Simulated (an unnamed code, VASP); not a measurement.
# Pt3PbC: VASP beside the unnamed code, part 2 of 3

Wanted: the spread between two codes on one cell, functional and k mesh. The cell is taken from a series of runs on this material, whose earlier steps may have relaxed, scaled, displaced or heated it; both programs get it as it stands.

VASP 6.6.1 and the unnamed code.

So far: The starting structure; VASP: zone-centre phonons, PBEsol.

## Step 2: VASP: zone-centre phonons, PBEsol (continued)

Level of this step: PBEsol; plane waves and PAW (Pt, Pb_d, C) (VASP).

From OUTCAR (step 2):

```text
ion  position               nearest neighbor table
   1  0.000  0.500  0.500-   5 2.14   5 2.14   4 3.03   2 3.03   2 3.03   4 3.03   3 3.03   4 3.03
                             4 3.03   2 3.03   3 3.03   3 3.03   2 3.03   3 3.03
   2  0.500  0.500  0.000-   5 2.14   5 2.14   4 3.03   1 3.03   1 3.03   3 3.03   3 3.03   3 3.03
                             4 3.03   3 3.03   1 3.03   4 3.03   1 3.03   4 3.03
   3  0.500  0.000  0.500-   5 2.14   5 2.14   4 3.03   1 3.03   2 3.03   4 3.03   1 3.03   2 3.03
                             2 3.03   2 3.03   1 3.03   4 3.03   4 3.03   1 3.03
   4  0.000  0.000  0.000-   1 3.03   2 3.03   3 3.03   1 3.03   3 3.03   1 3.03   2 3.03   1 3.03
                             2 3.03   3 3.03   3 3.03   2 3.03
   5  0.500  0.500  0.500-   1 2.14   2 2.14   3 2.14   2 2.14   3 2.14   1 2.14

  LATTYP: Found a simple cubic cell.
 ALAT       =     4.2811329647

 Subroutine GETGRP returns: Found 48 space group operations
 (whereof 48 operations were pure point group operations)

The static configuration has the point symmetry O_h .

 Found     35 irreducible k-points:

   k-points           NKPTS =     35   k-points in BZ     NKDIM =     35   number of bands    NBANDS=     30

   dimension x,y,z NGX =    36 NGY =   36 NGZ =   36
   dimension x,y,z NGXF=    72 NGYF=   72 NGZF=   72

   ENCUT  =  600.0 eV  44.10 Ry    6.64 a.u.   8.55  8.55  8.55*2*pi/ulx,y,z

   NELECT =      48.0000    total number of electrons

 k-points in reciprocal lattice and weights: Automatic mesh
   0.00000000  0.00000000  0.00000000       0.002
   0.12500000  0.00000000  0.00000000       0.012
   0.25000000  0.00000000  0.00000000       0.012
   0.37500000  0.00000000  0.00000000       0.012
   0.50000000  0.00000000  0.00000000       0.006
   0.12500000  0.12500000  0.00000000       0.023
   0.25000000  0.12500000  0.00000000       0.047
   0.37500000  0.12500000  0.00000000       0.047
   0.50000000  0.12500000  0.00000000       0.023
[...]
0.50000000  0.50000000  0.37500000       0.012
   0.50000000  0.50000000  0.50000000       0.002

 average (electrostatic) potential at core
       1 -63.8687       2 -63.8687       3 -63.8687       4 -86.7557       5 -46.6428

 POSITION                                       TOTAL-FORCE (eV/Angst)
 -----------------------------------------------------------------------------------
      0.00000      2.14057      2.14057         0.000000      0.000000      0.000000
      2.14057      2.14057      0.00000         0.000000      0.000000      0.000000
      2.14057      0.00000      2.14057         0.000000      0.000000      0.000000
      0.00000      0.00000      0.00000         0.000000      0.000000      0.000000
      2.14057      2.14057      2.14057         0.000000      0.000000      0.000000
 -----------------------------------------------------------------------------------
    total drift:                                0.000000      0.000000      0.000000

 Eigenvectors and eigenvalues of the dynamical matrix
 ----------------------------------------------------

   1 f  =    7.251958 THz    45.565393 2PiTHz  241.899266 cm-1    29.991673 meV
             X         Y         Z           dx          dy          dz
      0.000000  2.140566  2.140566    -0.000000    0.000000   -0.202300
      2.140566  2.140566  0.000000     0.000000    0.000000    0.506656
      2.140566  0.000000  2.140566     0.000000   -0.000000   -0.202300
      0.000000  0.000000  0.000000    -0.000000   -0.000000    0.095725
      2.140566  2.140566  2.140566     0.000000    0.000000   -0.807642

   2 f  =    7.251958 THz    45.565393 2PiTHz  241.899266 cm-1    29.991673 meV
             X         Y         Z           dx          dy          dz
      0.000000  2.140566  2.140566     0.113850   -0.197126   -0.000000
      2.140566  2.140566  0.000000    -0.045459   -0.197126   -0.000000
      2.140566  0.000000  2.140566    -0.045459    0.493699   -0.000000
      0.000000  0.000000  0.000000     0.021510    0.093277   -0.000000
      2.140566  2.140566  2.140566    -0.181485   -0.786987   -0.000000

   3 f  =    7.251958 THz    45.565393 2PiTHz  241.899266 cm-1    29.991673 meV
             X         Y         Z           dx          dy          dz
      0.000000  2.140566  2.140566     0.493699    0.045459   -0.000000
      2.140566  2.140566  0.000000    -0.197126    0.045459   -0.000000
      2.140566  0.000000  2.140566    -0.197126   -0.113850    0.000000
      0.000000  0.000000  0.000000     0.093277   -0.021510   -0.000000
      2.140566  2.140566  2.140566    -0.786987    0.181485   -0.000000

   4 f  =    2.648180 THz    16.639004 2PiTHz   88.333770 cm-1    10.951987 meV
             X         Y         Z           dx          dy          dz
      0.000000  2.140566  2.140566    -0.246516    0.179070    0.001037
      2.140566  2.140566  0.000000    -0.226801    0.179070    0.001127
      2.140566  0.000000  2.140566    -0.226801    0.194636    0.001037
      0.000000  0.000000  0.000000     0.671457   -0.530147   -0.003069
      2.140566  2.140566  2.140566     0.038557   -0.030442   -0.000176

   5 f  =    2.648180 THz    16.639004 2PiTHz   88.333770 cm-1    10.951987 meV
             X         Y         Z           dx          dy          dz
      0.000000  2.140566  2.140566    -0.062862   -0.071665   -0.273907
      2.140566  2.140566  0.000000    -0.057835   -0.071665   -0.297717
      2.140566  0.000000  2.140566    -0.057835   -0.077895   -0.273907
      0.000000  0.000000  0.000000     0.171223    0.212169    0.810917
      2.140566  2.140566  2.140566     0.009832    0.012183    0.046565

   6 f  =    2.648180 THz    16.639004 2PiTHz   88.333770 cm-1    10.951987 meV
             X         Y         Z           dx          dy          dz
      0.000000  2.140566  2.140566    -0.184208   -0.215184    0.092085
      2.140566  2.140566  0.000000    -0.169477   -0.215184    0.100090
      2.140566  0.000000  2.140566    -0.169477   -0.233889    0.092085
      0.000000  0.000000  0.000000     0.501744    0.637063   -0.272623
      2.140566  2.140566  2.140566     0.028812    0.036582   -0.015655

   7 f  =    1.318384 THz     8.283652 2PiTHz   43.976560 cm-1     5.452396 meV
             X         Y         Z           dx          dy          dz
      0.000000  2.140566  2.140566    -0.000000    0.145958    0.098385
      2.140566  2.140566  0.000000     0.684848   -0.145958   -0.000000
      2.140566  0.000000  2.140566    -0.684848   -0.000000   -0.098385
      0.000000  0.000000  0.000000    -0.000000    0.000000   -0.000000
      2.140566  2.140566  2.140566    -0.000000   -0.000000   -0.000000

   8 f  =    1.318384 THz     8.283652 2PiTHz   43.976560 cm-1     5.452396 meV
             X         Y         Z           dx          dy          dz
      0.000000  2.140566  2.140566    -0.000000   -0.468643   -0.500847
      2.140566  2.140566  0.000000     0.171831    0.468643   -0.000000
      2.140566  0.000000  2.140566    -0.171831   -0.000000    0.500847
      0.000000  0.000000  0.000000    -0.000000    0.000000   -0.000000
      2.140566  2.140566  2.140566    -0.000000    0.000000   -0.000000

   9 f  =    1.318384 THz     8.283652 2PiTHz   43.976560 cm-1     5.452396 meV
             X         Y         Z           dx          dy          dz
      0.000000  2.140566  2.140566     0.000000   -0.508989    0.489359
      2.140566  2.140566  0.000000     0.038177    0.508989    0.000000
      2.140566  0.000000  2.140566    -0.038177   -0.000000   -0.489359
      0.000000  0.000000  0.000000     0.000000   -0.000000    0.000000
      2.140566  2.140566  2.140566     0.000000   -0.000000    0.000000

  10 f/i=    0.002342 THz     0.014717 2PiTHz    0.078128 cm-1     0.009687 meV
             X         Y         Z           dx          dy          dz
      0.000000  2.140566  2.140566    -0.247605   -0.421967    0.058688
      2.140566  2.140566  0.000000    -0.247828   -0.421967    0.058635
      2.140566  0.000000  2.140566    -0.247828   -0.421588    0.058688
      0.000000  0.000000  0.000000    -0.254800   -0.433839    0.060339
      2.140566  2.140566  2.140566    -0.061377   -0.104504    0.014535

  11 f/i=    0.002342 THz     0.014717 2PiTHz    0.078128 cm-1     0.009687 meV
             X         Y         Z           dx          dy          dz
      0.000000  2.140566  2.140566    -0.425578    0.246639   -0.025416
      2.140566  2.140566  0.000000    -0.425960    0.246639   -0.025393
      2.140566  0.000000  2.140566    -0.425960    0.246417   -0.025416
      0.000000  0.000000  0.000000    -0.437945    0.253578   -0.026131
      2.140566  2.140566  2.140566    -0.105493    0.061082   -0.006294

  12 f/i=    0.002342 THz     0.014717 2PiTHz    0.078128 cm-1     0.009687 meV
             X         Y         Z           dx          dy          dz
      0.000000  2.140566  2.140566     0.007602    0.063501    0.488701
      2.140566  2.140566  0.000000     0.007608    0.063501    0.488262
      2.140566  0.000000  2.140566     0.007608    0.063444    0.488701
      0.000000  0.000000  0.000000     0.007822    0.065287    0.502450
      2.140566  2.140566  2.140566     0.001884    0.015726    0.121031

  13 f/i=    3.453531 THz    21.699178 2PiTHz  115.197407 cm-1    14.282652 meV
             X         Y         Z           dx          dy          dz
      0.000000  2.140566  2.140566     0.007471    0.005469    0.364145
      2.140566  2.140566  0.000000    -0.004291    0.005469   -0.634047
      2.140566  0.000000  2.140566    -0.004291   -0.009523    0.364145
      0.000000  0.000000  0.000000    -0.000545    0.000694    0.046217
      2.140566  2.140566  2.140566     0.006772   -0.008631   -0.574701

  14 f/i=    3.453531 THz    21.699178 2PiTHz  115.197407 cm-1    14.282652 meV
             X         Y         Z           dx          dy          dz
      0.000000  2.140566  2.140566    -0.401773   -0.281705    0.006950
      2.140566  2.140566  0.000000     0.230746   -0.281705   -0.012101
      2.140566  0.000000  2.140566     0.230746    0.490503    0.006950
      0.000000  0.000000  0.000000     0.029286   -0.035754    0.000882
      2.140566  2.140566  2.140566    -0.364168    0.444593   -0.010968

  15 f/i=    3.453531 THz    21.699178 2PiTHz  115.197407 cm-1    14.282652 meV
             X         Y         Z           dx          dy          dz
      0.000000  2.140566  2.140566     0.490596   -0.230786    0.000146
      2.140566  2.140566  0.000000    -0.281758   -0.230786   -0.000255
      2.140566  0.000000  2.140566    -0.281758    0.401843    0.000146
      0.000000  0.000000  0.000000    -0.035761   -0.029291    0.000019
      2.140566  2.140566  2.140566     0.444677    0.364231   -0.000231

 ELASTIC MODULI CONTR FROM IONIC RELAXATION (kBar)
 Direction    XX          YY          ZZ          XY          YZ          ZX
 --------------------------------------------------------------------------------
 XX           0.0000      0.0000      0.0000      0.0000      0.0000      0.0000
 YY           0.0000      0.0000      0.0000      0.0000      0.0000      0.0000
 ZZ           0.0000      0.0000      0.0000      0.0000      0.0000      0.0000
 XY           0.0000      0.0000      0.0000      0.0000      0.0000      0.0000
 YZ           0.0000      0.0000      0.0000      0.0000      0.0000      0.0000
 ZX           0.0000      0.0000      0.0000      0.0000      0.0000      0.0000
 --------------------------------------------------------------------------------
```

(Continued in part 3 of 3.)

[Lines on the potential files, build, host, timing and source positions are cut from VASP's logs without a mark.]

[Logs are printed without paths, hosts, clocks, repeated set-up lines and the standing remarks that a program may print on its own settings, such as how far it seeks lower states.]

[Hosts, paths, dates, database ids (printed as entryN), source tags and the programs' standing remarks are cut or masked in the printed files.]

[VASP runs that did not converge can be left out without a line of their own.]
